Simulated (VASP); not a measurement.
# CaGaSiH (P3m1) in VASP: a series of runs, part 2 of 2

VASP 6.6.1.

**3. Single point, LDA**

INCAR

```
SYSTEM = CaGaSiH
  ALGO = Fast
  EDIFF = 1E-6
  ENCUT = 520
  GGA = CA
  ISIF = 2
  ISMEAR = 0
  LASPH = .TRUE.
  LCHARG = .TRUE.
  LELF = .TRUE.
  LREAL = .FALSE.
  LVHAR = .TRUE.
  LWAVE = .FALSE.
  NBANDS = 22
  NELM = 80
  PREC = Accurate
  SIGMA = 0.03
```

KPOINTS

```
k-points
0
G
  12 12 8
  0 0 0
```

POSCAR

```
CaGaSiH
1.0
    4.2064039731      0.0000000000      0.0000000000
   -2.1032019866      3.6428526993      0.0000000000
    0.0000000000      0.0000000000      4.5052707597
Ca Ga Si H
1 1 1 1
Direct
    0.3333333333      0.6666666667      0.0000000000
    0.0000000000      0.0000000000      0.5568000000
    0.6666666667      0.3333333333      0.4337000000
    0.0000000000      0.0000000000      0.9250000000
```

Potentials or basis: VASP PAW LDA potentials, release 64 (Ca_sv, Ga_d, Si, H).

The run is started by

```console
$ cat potpaw_LDA.64/Ca_sv/POTCAR potpaw_LDA.64/Ga_d/POTCAR potpaw_LDA.64/Si/POTCAR potpaw_LDA.64/H/POTCAR > POTCAR
$ mpirun -np 1 vasp_std > vasp.out
```

OUTCAR:

```text
SYSTEM = CaGaSiH
   EDIFF = 1E-6
   ENCUT = 520
   GGA = CA
   ISIF = 2
   ISMEAR = 0
   LASPH = .TRUE.
   LREAL = .FALSE.
   NELM = 80
   PREC = Accurate

 ion  position               nearest neighbor table
   1  0.333  0.667  0.000-   3 3.12   3 3.12   3 3.12
   2  0.000  0.000  0.557-   4 1.66   3 2.49   3 2.49   3 2.49
   3  0.667  0.333  0.434-   2 2.49   2 2.49   2 2.49   1 3.12   1 3.12   1 3.12
   4  0.000  0.000  0.925-   2 1.66

  LATTYP: Found a hexagonal cell.
 ALAT       =     4.2064039731
 C/A-ratio  =     1.0710504242

  Lattice vectors:

 A1 = (   4.2064039731,   0.0000000000,   0.0000000000)
 A2 = (  -2.1032019866,   3.6428526993,   0.0000000000)
 A3 = (   0.0000000000,   0.0000000000,   4.5052707597)

Analysis of symmetry for initial positions (statically):
=====================================================================
 Subroutine PRICEL returns:
 Original cell was already a primitive cell.

 Routine SETGRP: Setting up the symmetry group for a
 hexagonal supercell.

 Subroutine GETGRP returns: Found  6 space group operations
 (whereof  6 operations were pure point group operations)
 out of a pool of 24 trial point group operations.

The static configuration has the point symmetry C_3v.

Analysis of symmetry for dynamics (positions and initial velocities):
=====================================================================
 Subroutine PRICEL returns:
 Original cell was already a primitive cell.

 Routine SETGRP: Setting up the symmetry group for a
 hexagonal supercell.

 Subroutine GETGRP returns: Found  6 space group operations
 (whereof  6 operations were pure point group operations)
 out of a pool of 24 trial point group operations.

The dynamic configuration has the point symmetry C_3v.

 Subroutine INISYM returns: Found  6 space group operations
 (whereof  6 operations are pure point group operations),
 and found     1 'primitive' translations

[... 119 lines left out ...]
  volume/ion in A,a.u.               =      17.26       116.47
  Fermi-wavevector in a.u.,A,eV,Ry     =   1.211815  2.289998 19.980098  1.468496
  Thomas-Fermi vector in A             =   2.347319
   LORBIT       =      0    0 simple, 1 ext, 2 COOP (PROOUT), +10 PAW based schemes
   GGA     = CA    functional components
   LHFCALC =     F    Hartree Fock is set to
   AEXX    =    0.0000 exact exchange contribution
   IVDW    =     0    specifies the selected vdW correction
   LEPSILON=     F    determine dielectric tensor
   LRPA    =     F    only Hartree local field effects (RPA)
 non-spin polarized calculation
 RMM-DIIS sequential band-by-band and
 Gauss-broadening in eV      SIGMA  =   0.03
  energy-cutoff  :      520.00
  volume of cell :       69.04
 maximum number of plane-waves:      1895
   NGX = 15   NGY = 15   NGZ = 17

 number of electron      28.0000008 magnetization

 Free energy of the ion-electron system (eV)
  ---------------------------------------------------
  ext. energy  EPLUGINS =         0.00000000
  ---------------------------------------------------
  free energy    TOTEN  =       -16.92007093 eV

  energy without entropy =      -16.92002749  energy(sigma->0) =      -16.92004921

 E-fermi :   4.7794     XC(G=0): -10.0950

 val. band max:        4.6333444728   @ k =   0.0833   0.0000   0.3750
 cond. band min:       4.7892189805   @ k =   0.5000   0.0000   0.0000
 fundamental gap:      0.1558745077
 Fermi energy:         4.7793546280

 k-point     1 :       0.0000    0.0000    0.0000
  band No.  band energies     occupation
      1     -36.0683      2.00000
      2     -17.4456      2.00000
      3     -17.3444      2.00000
      4     -17.3444      2.00000
      5     -10.6128      2.00000
      6     -10.5328      2.00000
[... 589 lines left out ...]
     21       8.8725      0.00000
     22       9.9403      0.00000

 [... further k-points ...]

------------------------ aborting loop because EDIFF is reached ----------------------------------------

  FORCE on cell =-STRESS in cart. coord.  units (eV):
  Direction    XX          YY          ZZ          XY          YZ          ZX
  --------------------------------------------------------------------------------------
  -------------------------------------------------------------------------------------
  Total       -3.5280237     -3.5280237     -0.0152843      0.0000000      0.0000000      0.0000000
  in kB      -81.8782567    -81.8782567     -0.3547168      0.0000000      0.0000000      0.0000000
  external PRESSURE =     -54.7037434 kB  Pullay stress =       0.0000000 kB

 VOLUME and BASIS-vectors are now :
 -----------------------------------------------------------------------------
  energy-cutoff  :      520.00
  volume of cell :       69.04
      direct lattice vectors                 reciprocal lattice vectors
     4.206403973  0.000000000  0.000000000     0.237732754  0.137255069  0.000000000
    -2.103201987  3.642852699  0.000000000     0.000000000  0.274510139  0.000000000
     0.000000000  0.000000000  4.505270760     0.000000000  0.000000000  0.221962242

 POSITION                                       TOTAL-FORCE (eV/Angst)
 -----------------------------------------------------------------------------------
     -0.00000      2.42857      0.00000         0.000000     -0.000000      0.002138
      0.00000      0.00000      2.50853         0.000000      0.000000     -0.408608
      2.10320      1.21428      1.95394        -0.000000      0.000000     -0.023993
      0.00000      0.00000      4.16738         0.000000      0.000000      0.430463
 -----------------------------------------------------------------------------------
    total drift:                               -0.000000      0.000000      0.000039

  FREE ENERGIE OF THE ION-ELECTRON SYSTEM (eV)
  ---------------------------------------------------
  free  energy   TOTEN  =       -16.9200709307 eV

  energy  without entropy=      -16.9200274915  energy(sigma->0) =      -16.92004921
```

stdout:

```text
POSCAR found type information on POSCAR CaGaSiH
 POSCAR found :  4 types and       4 ions
 scaLAPACK will be used
 LDA part: xc-table for (Slater(with rela. corr.)+CA(PZ))
 , standard interpolation
 POSCAR, INCAR and KPOINTS ok, starting setup
 FFT: planning ... GRIDC
 FFT: planning ... GRID_SOFT
 FFT: planning ... GRID
 WAVECAR not read
 entering main loop
WARNING in EDDRMM: call to ZHEGV failed, returncode =   8  4     20
WARNING in EDDRMM: call to ZHEGV failed, returncode =   6  3     13
WARNING in EDDRMM: call to ZHEGV failed, returncode =   6  3     14
```

Run time: 4.9 min. Hardware: 1 thread of Intel Xeon Platinum 8559C (Emerald Rapids), shared host; peak memory 0.33 GiB.

Results:

- Free energy: -16.9201 eV
- Pressure: -5.5 GPa
- Largest force: 0.430 eV/Å
- Band gap on the k mesh: none (metal or under the smearing width)

Forces in eV/Å, atoms in the order of the input:
```
Ca   0.000  0.000  0.002
Ga   0.000  0.000 -0.409
Si   0.000  0.000 -0.024
H    0.000  0.000  0.430
```

Stress tensor (GPa, compression positive):
```
-8.19  0.00  0.00
 0.00 -8.19  0.00
 0.00  0.00 -0.04
```

Levels at points of the mesh, in eV from the Fermi level:
| k point | band 11 | band 12 | band 13 | band 14 | band 15 | band 16 | band 17 | band 18 |
| --- | --- | --- | --- | --- | --- | --- | --- | --- |
| (0.00, 0.00, 0.00) | -4.54 | -1.76 | -1.21 | -1.21 | 0.44 | 2.49 | 2.49 | 3.28 |
| (0.50, 0.00, 0.00) | -7.37 | -3.21 | -2.21 | -0.73 | 0.01 | 1.65 | 2.48 | 2.66 |
| (0.00, 0.00, 0.50) | -6.87 | -0.52 | -0.52 | 0.07 | 0.72 | 0.97 | 0.97 | 2.09 |
| (0.50, 0.00, 0.50) | -6.78 | -5.03 | -2.41 | -2.26 | 0.80 | 2.81 | 3.87 | 3.98 |

**4. Single point, LDA**

INCAR

```
SYSTEM = CaGaSiH
PREC = Accurate
ENCUT = 520
EDIFF = 1E-7
ISMEAR = 0
SIGMA = 0.03
LREAL = .FALSE.
LASPH = .TRUE.
NELM = 60
ALGO = Fast
ISIF = 2
LWAVE = .FALSE.
LCHARG = .FALSE.
GGA = CA
NBANDS = 22
```

KPOINTS

```
Automatic mesh
0
G
  12 12 8
  0 0 0
```

POSCAR

```
CaGaSiH
1.0
    3.9631699202      0.0000000000      0.0000000000
   -1.9815849601      3.4322058304      0.0000000000
    0.0000000000      0.0000000000      5.0752503333
Ca Ga Si H
1 1 1 1
Direct
    0.3333333333      0.6666666667      0.0000000000
    0.0000000000      0.0000000000      0.5568000000
    0.6666666667      0.3333333333      0.4337000000
    0.0000000000      0.0000000000      0.9250000000
```

The run is started by

```console
$ cat potpaw_LDA.64/Ca_sv/POTCAR potpaw_LDA.64/Ga_d/POTCAR potpaw_LDA.64/Si/POTCAR potpaw_LDA.64/H/POTCAR > POTCAR
$ mpirun -np 1 vasp_std > vasp.out
```

Wall time 7.1 min (1 thread of Intel Xeon Platinum 8559C (Emerald Rapids), shared host); peak memory 0.33 GiB.

Results (log left out):

| Property | Result |
| --- | --- |
| Free energy | -16.9264 eV |
| Pressure | -2.1 GPa |
| Largest force | 0.257 eV/Å |
| Band gap on the k mesh | none (metal or under the smearing width) |

Forces in eV/Å, atoms in the order of the input:
```
Ca   0.000  0.000 -0.039
Ga   0.000  0.000  0.191
Si   0.000  0.000  0.104
H    0.000  0.000 -0.257
```

Stress tensor (GPa, compression positive):
```
 0.53  0.00  0.00
 0.00  0.53  0.00
 0.00  0.00 -7.40
```

Levels at points of the mesh, in eV from the Fermi level:
```tsv
k point	band 11	band 12	band 13	band 14	band 15	band 16	band 17	band 18
(0.00, 0.00, 0.00)	-5.03	-2.90	-0.44	-0.44	1.70	3.04	3.04	3.29
(0.50, 0.00, 0.00)	-7.16	-3.76	-1.81	-1.46	0.24	1.09	1.84	2.46
(0.00, 0.00, 0.50)	-6.89	-0.39	0.01	0.01	1.65	1.65	1.96	2.38
(0.50, 0.00, 0.50)	-6.72	-4.95	-2.24	-2.01	1.39	1.96	2.83	4.13
```
